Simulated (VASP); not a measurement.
# HfI3 (P6_3/mcm) in VASP: a series of runs

HfI3 is run at these levels: r2SCAN; tasks: single point.

All numbers are computed with VASP 6.6.1; they aren't measurements. Logs are shortened: lines on timing, memory, paths and dates and some standing lists are left out, and cuts for length are marked.

### Step 1. The cell of the first run

The structure is hexagonal, space group P6_3/mcm (No. 193). The conventional cell has a = 7.628 Å, b = 7.628 Å, c = 6.469 Å, α = 90.00°, β = 90.00°, γ = 120.00°. Hf (site symmetry -3m) has 6 I at 2.89 Å and 2 Hf at 3.23 Å within 3.8 Å. Within 3.8 Å of I (site symmetry m2m) lie 2 Hf at 2.89 Å.

### Step 2. Single point, r2SCAN

The input, POSCAR:

```
HfI3
1.0
    7.6279619671      0.0000000000      0.0000000000
   -3.8139809835      6.6060088426      0.0000000000
    0.0000000000      0.0000000000      6.4694711800
Hf I
2 6
Direct
    0.0000000000      0.0000000000      0.0000000000
    0.0000000000      0.0000000000      0.5000000000
    0.3134530300      0.0000000000      0.2500000000
    0.6865469700      0.0000000000      0.7500000000
    0.0000000000      0.3134530300      0.2500000000
    0.3134530300      0.3134530300      0.7500000000
    0.0000000000      0.6865469700      0.7500000000
    0.6865469700      0.6865469700      0.2500000000
```

The input, INCAR.step1:

```
SYSTEM = HfI3
PREC = Accurate
ENCUT = 520
ISMEAR = 0
SIGMA = 0.05
LREAL = .FALSE.
LASPH = .TRUE.
NELM = 80
NBANDS = 41
GGA = PE
ALGO = Normal
EDIFF = 1E-4
LWAVE = .TRUE.
LCHARG = .FALSE.
```

The input, INCAR.step2:

```
SYSTEM = HfI3
PREC = Accurate
ENCUT = 520
EDIFF = 1E-7
ISMEAR = 0
SIGMA = 0.05
LREAL = .FALSE.
LASPH = .TRUE.
NELM = 80
ALGO = Normal
ISIF = 2
LWAVE = .FALSE.
LCHARG = .FALSE.
METAGGA = R2SCAN
LMIXTAU = .TRUE.
NBANDS = 41
ISTART = 1
```

The input, KPOINTS:

```
regular mesh
0
G
  6 6 4
  0 0 0
```

Potentials or basis: VASP PAW PBE potentials, release 64 (Hf_pv, I).

Started as:

```console
cat potpaw_PBE.64/Hf_pv/POTCAR potpaw_PBE.64/I/POTCAR > POTCAR
cp INCAR.step1 INCAR
mpirun -np 1 vasp_std > vasp.out
cp INCAR.step2 INCAR
mpirun -np 1 vasp_std > vasp.out
```

OUTCAR:

```text
SYSTEM = HfI3
   PREC = Accurate
   ENCUT = 520
   EDIFF = 1E-7
   ISMEAR = 0
   LREAL = .FALSE.
   LASPH = .TRUE.
   NELM = 80
   ISIF = 2
   METAGGA = R2SCAN
   ISTART = 1

 ion  position               nearest neighbor table
   1  0.000  0.000  0.000-   5 2.89   7 2.89   3 2.89   4 2.89   6 2.89   8 2.89   2 3.23   2 3.23

   2  0.000  0.000  0.500-   5 2.89   7 2.89   3 2.89   4 2.89   6 2.89   8 2.89   1 3.23   1 3.23

   3  0.313  0.000  0.250-   1 2.89   2 2.89
   4  0.687  0.000  0.750-   1 2.89   2 2.89
   5  0.000  0.313  0.250-   1 2.89   2 2.89
   6  0.313  0.313  0.750-   1 2.89   2 2.89
   7  0.000  0.687  0.750-   1 2.89   2 2.89
   8  0.687  0.687  0.250-   1 2.89   2 2.89

  LATTYP: Found a hexagonal cell.
 ALAT       =     7.6279619671
 C/A-ratio  =     0.8481257783

  Lattice vectors:

 A1 = (   7.6279619671,   0.0000000000,   0.0000000000)
 A2 = (  -3.8139809835,   6.6060088426,   0.0000000000)
 A3 = (   0.0000000000,   0.0000000000,   6.4694711800)

Analysis of symmetry for initial positions (statically):
=====================================================================
 Subroutine PRICEL returns:
 Original cell was already a primitive cell.

 Routine SETGRP: Setting up the symmetry group for a
 hexagonal supercell.

 Subroutine GETGRP returns: Found 24 space group operations
 (whereof 12 operations were pure point group operations)
 out of a pool of 24 trial point group operations.

The static configuration has the point symmetry D_3d.
 The point group associated with its full space group is D_6h.

Analysis of symmetry for dynamics (positions and initial velocities):
=====================================================================
 Subroutine PRICEL returns:
 Original cell was already a primitive cell.

 Routine SETGRP: Setting up the symmetry group for a
 hexagonal supercell.

 Subroutine GETGRP returns: Found 24 space group operations
 (whereof 12 operations were pure point group operations)
 out of a pool of 24 trial point group operations.

The dynamic configuration has the point symmetry D_3d.
 The point group associated with its full space group is D_6h.

 Subroutine INISYM returns: Found 24 space group operations
 (whereof 12 operations are pure point group operations),
 and found     1 'primitive' translations

----------------------------------------------------------------------------------------

                                     Primitive cell

  volume of cell :     325.9991

[... 103 lines left out ...]
   ISYM   =      2    0-nonsym 1-usesym 2-fastsym
   POTIM  = 0.5000    time-step for ionic-motion
   TEBEG  =    0.0;   TEEND  =   0.0 temperature during run
   PSTRESS=    0.0 pullay stress
   NELECT =      62.0000    total number of electrons
   NUPDOWN=      -1.0000    fix difference up-down
   EMIN   =  10.00;   EMAX   =-10.00  energy-range for DOS
   EFERMI =   0.00;   METHOD = LEGACY
   ISMEAR =     0;   SIGMA  =   0.05  broadening in eV -4-tet -1-fermi 0-gaus
   EFERMI_NEDOS =   21; number of points for ismear=-14 and -15
   IALGO  =     38    algorithm
   IMIX   =      4    mixing-type and parameters
     AMIX     =   0.40;   BMIX     =  1.00
     AMIX_MAG =   1.60;   BMIX_MAG =  1.00
  volume/ion in A,a.u.               =      40.75       274.99
  Fermi-wavevector in a.u.,A,eV,Ry     =   0.941456  1.779093 12.059373  0.886339
  Thomas-Fermi vector in A             =   2.068968
   LORBIT       =      0    0 simple, 1 ext, 2 COOP (PROOUT), +10 PAW based schemes
   METAGGA = R2SCAN    functional components
   LHFCALC =     F    Hartree Fock is set to
   AEXX    =    0.0000 exact exchange contribution
   IVDW    =     0    specifies the selected vdW correction
   LEPSILON=     F    determine dielectric tensor
   LRPA    =     F    only Hartree local field effects (RPA)
 non-spin polarized calculation
 Gauss-broadening in eV      SIGMA  =   0.05
  energy-cutoff  :      520.00
  volume of cell :      326.00
 maximum number of plane-waves:      8808
 NGX is ok and might be reduce to    60
   NGX = 29   NGY = 29   NGZ = 25

 number of electron      62.0000007 magnetization

 Free energy of the ion-electron system (eV)
  ---------------------------------------------------
  ext. energy  EPLUGINS =         0.00000000
  ---------------------------------------------------
  free energy    TOTEN  =      -245.71514674 eV

  energy without entropy =     -245.70678033  energy(sigma->0) =     -245.71096353

 E-fermi :   4.2961     XC(G=0):  -8.4016

 val. band max:        4.2748200652   @ k =   0.3333   0.1667   0.0000
 cond. band min:       4.3002289344   @ k =   0.5000   0.0000   0.2500
 fundamental gap:      0.0254088692
 Fermi energy:         4.2961020764

 k-point     1 :       0.0000    0.0000    0.0000
  band No.  band energies     occupation
      1     -29.8511      2.00000
      2     -29.8511      2.00000
      3     -29.8043      2.00000
      4     -29.8043      2.00000
      5     -29.6794      2.00000
      6     -29.3030      2.00000
[... 913 lines left out ...]
     40       6.4769      0.00000
     41       6.9540      0.00000

------------------------ aborting loop because EDIFF is reached ----------------------------------------

  FORCE on cell =-STRESS in cart. coord.  units (eV):
  Direction    XX          YY          ZZ          XY          YZ          ZX
  --------------------------------------------------------------------------------------
  -------------------------------------------------------------------------------------
  Total       -0.0885456     -0.0885456     -0.1379079     -0.0000000      0.0000000     -0.0000000
  in kB       -0.4351721     -0.4351721     -0.6777715     -0.0000000      0.0000000     -0.0000000
  external PRESSURE =      -0.5160386 kB  Pullay stress =       0.0000000 kB

 VOLUME and BASIS-vectors are now :
 -----------------------------------------------------------------------------
  energy-cutoff  :      520.00
  volume of cell :      326.00
      direct lattice vectors                 reciprocal lattice vectors
     7.627961967  0.000000000  0.000000000     0.131096616  0.075688666  0.000000000
    -3.813980984  6.606008843  0.000000000     0.000000000  0.151377333  0.000000000
     0.000000000  0.000000000  6.469471180     0.000000000  0.000000000  0.154572139

 POSITION                                       TOTAL-FORCE (eV/Angst)
 -----------------------------------------------------------------------------------
      0.00000      0.00000      0.00000         0.000000      0.000000     -0.000000
      0.00000      0.00000      3.23474         0.000000      0.000000     -0.000000
      2.39101      0.00000      1.61737         0.022830      0.000000      0.000000
      5.23695      0.00000      4.85210        -0.022830     -0.000000     -0.000000
     -1.19550      2.07067      1.61737        -0.011415      0.019771     -0.000000
      1.19550      2.07067      4.85210         0.011415      0.019771      0.000000
     -2.61848      4.53534      4.85210         0.011415     -0.019771      0.000000
      2.61848      4.53534      1.61737        -0.011415     -0.019771      0.000000
 -----------------------------------------------------------------------------------
    total drift:                               -0.000000      0.000000     -0.000000

  FREE ENERGIE OF THE ION-ELECTRON SYSTEM (eV)
  ---------------------------------------------------
  free  energy   TOTEN  =      -245.7151467361 eV

  energy  without entropy=     -245.7067803292  energy(sigma->0) =     -245.71096353
```

OUTCAR.step1:

```text
SYSTEM = HfI3
   PREC = Accurate
   ENCUT = 520
   ISMEAR = 0
   LREAL = .FALSE.
   LASPH = .TRUE.
   NELM = 80
[... 1167 lines left out ...]
      1.19550      2.07067      4.85210         0.036158      0.062627      0.000000
     -2.61848      4.53534      4.85210         0.036158     -0.062627      0.000000
      2.61848      4.53534      1.61737        -0.036158     -0.062627     -0.000000
 -----------------------------------------------------------------------------------
    total drift:                               -0.000000      0.000000     -0.000000

  FREE ENERGIE OF THE ION-ELECTRON SYSTEM (eV)
  ---------------------------------------------------
  free  energy   TOTEN  =       -35.9591285937 eV

  energy  without entropy=      -35.9506646189  energy(sigma->0) =      -35.95489661
```

It took 36 min on 1 thread of Intel Xeon 8259CL, shared host; peak memory 0.59 GiB.

Results:

```yaml
Free_energy: -245.7151 eV
Pressure: -0.1 GPa
Largest_force: 0.023 eV/Å
Band_gap_on_the_k_mesh: zero (bands 31 and 32 overlap by 0.25 eV)
```

Forces on the atoms (eV/Å):
```
Hf   0.000  0.000  0.000
Hf   0.000  0.000  0.000
I    0.023  0.000  0.000
I   -0.023  0.000  0.000
I   -0.011  0.020  0.000
I    0.011  0.020  0.000
I    0.011 -0.020  0.000
I   -0.011 -0.020  0.000
```

Caveat: the PAW data sets were made with another functional, which shifts forces and pressure a little; spin-orbit coupling is left out, which moves the levels of the heavy elements.

[end of part 1 of 2]

The gap in the log of VASP goes by the Fermi energy; the results here count the filled bands.